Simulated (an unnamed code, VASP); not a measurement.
**Cross-check of HgS (Metacinnabar) between VASP and the unnamed code**

Wanted: the spread between two codes on one cell, functional and k mesh. The cell is taken from a series of VASP runs on this material, whose earlier steps may have relaxed, scaled or displaced it; both programs get it as it stands.

Method: plane waves, with VASP 6.6.1 beside it; band structure at HSE06 and band structure at PBE0, in the unnamed code.

## 1. The structure

Symmetry: F-43m, No. 216, cubic system. The conventional cell has a = 5.852 Å, b = 5.852 Å, c = 5.852 Å, α = 90.00°, β = 90.00°, γ = 90.00°. Nearest to Hg lie 4 S at 2.53 Å. Nearest to S lie 4 Hg at 2.53 Å. Farther neighbours and most contacts between anions are not listed.

Structure file:

```cif
data_structure
_symmetry_space_group_name_H-M 'F-43m'
_symmetry_Int_Tables_number 216
_cell_length_a 5.8517
_cell_length_b 5.8517
_cell_length_c 5.8517
_cell_angle_alpha 90.000
_cell_angle_beta 90.000
_cell_angle_gamma 90.000
_cell_volume 200.38
loop_
_atom_site_label
_atom_site_type_symbol
_atom_site_symmetry_multiplicity
_atom_site_Wyckoff_symbol
_atom_site_fract_x
_atom_site_fract_y
_atom_site_fract_z
_atom_site_occupancy
Hg1 Hg 4 a 0.00000 0.00000 0.00000 1
S1 S 4 c 0.25000 0.25000 0.25000 1
```

## 2. VASP: band structure, HSE06

Levels along a path test the potential and the projectors away from the mesh points.

Lines of VASP's logs that name or quote its potential files are left out.

The run reads the wave functions of an earlier VASP run, which isn't shown here.

The input, INCAR:

```
SYSTEM = HgS
PREC = Accurate
ENCUT = 350
EDIFF = 1E-06
NELM = 100
ISMEAR = 0
SIGMA = 0.03
LREAL = .FALSE.
ALGO = Normal
LHFCALC = .TRUE.
AEXX = 0.25
GGA = PE
HFSCREEN = 0.2
LASPH = .TRUE.
NBANDS = 15
PRECFOCK = Fast
LORBIT = 11
LWAVE = .FALSE.
LCHARG = .FALSE.
KPAR = 4
```

The input, POSCAR:

```
HgS
1.0
    0.0000000000      2.9258500000      2.9258500000
    2.9258500000      0.0000000000      2.9258500000
    2.9258500000      2.9258500000      0.0000000000
Hg S
1 1
Direct
    0.0000000000      0.0000000000      0.0000000000
    0.7500000000      0.7500000000      0.7500000000
```

The input, KPOINTS:

```
Automatic mesh
0
Gamma
4 4 4
0 0 0
```

The input, KPOINTS_OPT:

```
Line mode
10
Line-mode
Reciprocal
  0.00000000   0.00000000   0.00000000 GAMMA
  0.50000000   0.00000000   0.50000000 X

  0.50000000   0.00000000   0.50000000 X
  0.50000000   0.25000000   0.75000000 W

  0.50000000   0.25000000   0.75000000 W
  0.37500000   0.37500000   0.75000000 K

  0.37500000   0.37500000   0.75000000 K
  0.00000000   0.00000000   0.00000000 GAMMA

  0.00000000   0.00000000   0.00000000 GAMMA
  0.50000000   0.50000000   0.50000000 L

  0.50000000   0.50000000   0.50000000 L
  0.62500000   0.25000000   0.62500000 U

  0.62500000   0.25000000   0.62500000 U
  0.50000000   0.25000000   0.75000000 W

  0.50000000   0.25000000   0.75000000 W
  0.50000000   0.50000000   0.50000000 L

  0.50000000   0.50000000   0.50000000 L
  0.37500000   0.37500000   0.75000000 K

  0.62500000   0.25000000   0.62500000 U
  0.50000000   0.00000000   0.50000000 X
```

Potentials, in the order of the species: Hg and S (PBE family, release 64).

Started as:

```
$ mpirun -np 4 vasp_std
```

Numbers of over 12 decimals in the logs are rounded to 6 here.

The log of the run:

```text
[banner, memory and clock lines left out]
running    4 mpi-ranks, on    1 nodes
 distrk:  each k-point on    1 cores,    4 groups
 distr:  one band on    1 cores,    1 groups

 POSCAR found type information on POSCAR HgS
 POSCAR found :  2 types and       2 ions
 LDA part: xc-table for (Slater+PW92), standard interpolation
 found WAVECAR, reading the header
 POSCAR, INCAR and KPOINTS ok, starting setup
 FFT: planning ... GRIDC
 FFT: planning ... GRID_SOFT
 FFT: planning ... GRID
 reading WAVECAR
 the WAVECAR file was read successfully
 initial charge from wavefunction
 entering main loop
       N       E                     dE             d eps       ncg     rms          rms(c)
DAV:   1    -0.585926875624E+01   -0.58593E+01   -0.10464E+00   240   0.126E+01    0.415E+00
DAV:   2    -0.585047103306E+01    0.87977E-02   -0.10781E-01   268   0.386E+00    0.209E+00
DAV:   3    -0.584219764823E+01    0.82734E-02   -0.18011E-02   275   0.150E+00    0.117E+00
DAV:   4    -0.584121105315E+01    0.98660E-03   -0.29048E-03   275   0.460E-01    0.716E-01
DAV:   5    -0.584111735490E+01    0.93698E-04   -0.39763E-04   275   0.149E-01    0.434E-01
DAV:   6    -0.584108288640E+01    0.34468E-04   -0.42490E-05   268   0.526E-02    0.253E-01
DAV:   7    -0.584107159928E+01    0.11287E-04   -0.12126E-05   268   0.265E-02    0.147E-01
DAV:   8    -0.584107035178E+01    0.12475E-05   -0.59383E-06   268   0.171E-02    0.858E-02
DAV:   9    -0.584107193869E+01   -0.15869E-05   -0.21300E-06   268   0.104E-02    0.515E-02
DAV:  10    -0.584107307373E+01   -0.11350E-05   -0.92435E-07   205   0.699E-03    0.313E-02
DAV:  11    -0.584107396511E+01   -0.89138E-06   -0.49205E-07   204   0.522E-03
   1 F= -.58410740E+01 E0= -.58410740E+01  d E =-.134454E-11
 Start KPOINTS_OPT (optional k-point list driver)
k-point batch [1-8\100]
       N       E                     dE             ncg
DAV:   1     0.261487422750E+03   -0.14281E+04      256
DAV:   2    -0.634293246830E+03   -0.89578E+03      275
DAV:   3    -0.679057875447E+03   -0.44765E+02      289
DAV:   4    -0.679635766943E+03   -0.57789E+00      317
DAV:   5    -0.679640282689E+03   -0.45157E-02      317
DAV:   6    -0.679640345596E+03   -0.62907E-04      296
DAV:   7    -0.679640347089E+03   -0.14931E-05      296
DAV:   8    -0.679640347128E+03   -0.39495E-07      211
[...]
k-point batch [97-100\100]
       N       E                     dE             ncg
DAV:   1     0.225548587696E+04   -0.20626E+04      136
DAV:   2     0.186428085467E+04   -0.39121E+03      162
DAV:   3     0.184780014900E+04   -0.16481E+02      155
DAV:   4     0.184760422074E+04   -0.19593E+00      162
DAV:   5     0.184760231281E+04   -0.19079E-02      148
DAV:   6     0.184760228705E+04   -0.25767E-04      148
DAV:   7     0.184760228653E+04   -0.52058E-06      148
```

OUTCAR, selected parts (step 2):

```text
ion  position               nearest neighbor table
   1  0.000  0.000  0.000-   2 2.53   2 2.53   2 2.53   2 2.53
   2  0.750  0.750  0.750-   1 2.53   1 2.53   1 2.53   1 2.53

  LATTYP: Found a face centered cubic cell.
 ALAT       =     5.8517000000

 Subroutine GETGRP returns: Found 24 space group operations
 (whereof 24 operations were pure point group operations)

The static configuration has the point symmetry T_d .

 Found      8 irreducible k-points:

   k-points           NKPTS =      8   k-points in BZ     NKDIM =     64   number of bands    NBANDS=     15

   dimension x,y,z NGX =    28 NGY =   28 NGZ =   28
   dimension x,y,z NGXF=    56 NGYF=   56 NGZF=   56

   ENCUT  =  350.0 eV  25.72 Ry    5.07 a.u.   6.31  6.31  6.31*2*pi/ulx,y,z

   NELECT =      18.0000    total number of electrons

 k-points in reciprocal lattice and weights: Automatic mesh
   0.00000000  0.00000000  0.00000000       0.016
   0.25000000  0.00000000  0.00000000       0.125
   0.50000000  0.00000000  0.00000000       0.062
   0.25000000  0.25000000  0.00000000       0.094
   0.50000000  0.25000000  0.00000000       0.375
  -0.25000000  0.25000000  0.00000000       0.188
   0.50000000  0.50000000  0.00000000       0.047
  -0.25000000  0.50000000  0.25000000       0.094

  exchange ACFDT corr.  =         0.00000000  see jH, gK, PRB 81, 115126

 average (electrostatic) potential at core
       1 -35.3628       2 -85.6130

 E-fermi :   1.6915

 k-point     1 :       0.0000    0.0000    0.0000
  band No.  band energies     occupation
    ...
      5      -5.5940      2.00000
      6      -5.5940      2.00000
      7       1.5566      2.00000
      8       1.5566      2.00000
      9       1.5566      2.00000
     10       2.0349      0.00000
     11       8.6387      0.00000
     12       8.6387      0.00000
     13       8.6387      0.00000
     14      12.7469      0.00000
    ...

 k-point     2 :       0.2500    0.0000    0.0000
  band No.  band energies     occupation
    ...
      5      -5.5890      2.00000
      6      -5.5890      2.00000
      7      -1.5806      2.00000
      8       1.0076      2.00000
      9       1.0076      2.00000
     10       3.9233      0.00000
     11       8.2322      0.00000
     12       9.2680      0.00000
     13       9.2680      0.00000
     14      13.3650      0.00000
    ...

 k-point     3 :       0.5000    0.0000    0.0000
  band No.  band energies     occupation
    ...
      5      -5.5266      2.00000
      6      -5.1483      2.00000
      7      -4.3459      2.00000
      8       0.4923      2.00000
      9       0.4923      2.00000
     10       4.1472      0.00000
     11       9.4020      0.00000
     12       9.4020      0.00000
     13       9.6853      0.00000
     14      12.9055      0.00000
    ...

  energy-cutoff  :      350.00
  volume of cell :       50.09
      direct lattice vectors                 reciprocal lattice vectors
     0.000000000  2.925850000  2.925850000    -0.170890510  0.170890510  0.170890510
     2.925850000  0.000000000  2.925850000     0.170890510 -0.170890510  0.170890510
     2.925850000  2.925850000  0.000000000     0.170890510  0.170890510 -0.170890510

 POSITION                                       TOTAL-FORCE (eV/Angst)
 -----------------------------------------------------------------------------------
      0.00000      0.00000      0.00000         0.000000     -0.000000     -0.000000
      4.38877      4.38877      4.38877        -0.000000      0.000000      0.000000
 -----------------------------------------------------------------------------------
    total drift:                               -0.000013     -0.000025     -0.000018

  FREE ENERGIE OF THE ION-ELECTRON SYSTEM (eV)
  ---------------------------------------------------
  free  energy   TOTEN  =        -5.8410739651 eV

  energy  without entropy=       -5.8410739651  energy(sigma->0) =       -5.84107397

 total charge
# of ion       s       p       d       tot
------------------------------------------
    1        0.626   0.431   9.443  10.500
    2        1.321   2.371   0.000   3.691
--------------------------------------------------
tot          1.947   2.802   9.443  14.192

[... 3 further parts left out ...]
```

[end of part 1 of 3]

[Lines on the potential files, build, host, timing and source positions are cut from VASP's logs without a mark.]

[Logs are printed without paths, hosts, clocks, repeated set-up lines and the standing remarks that a program may print on its own settings, such as how far it seeks lower states.]

[Hosts, paths, dates, database ids (printed as entryN), source tags and the programs' standing remarks are cut or masked in the printed files.]
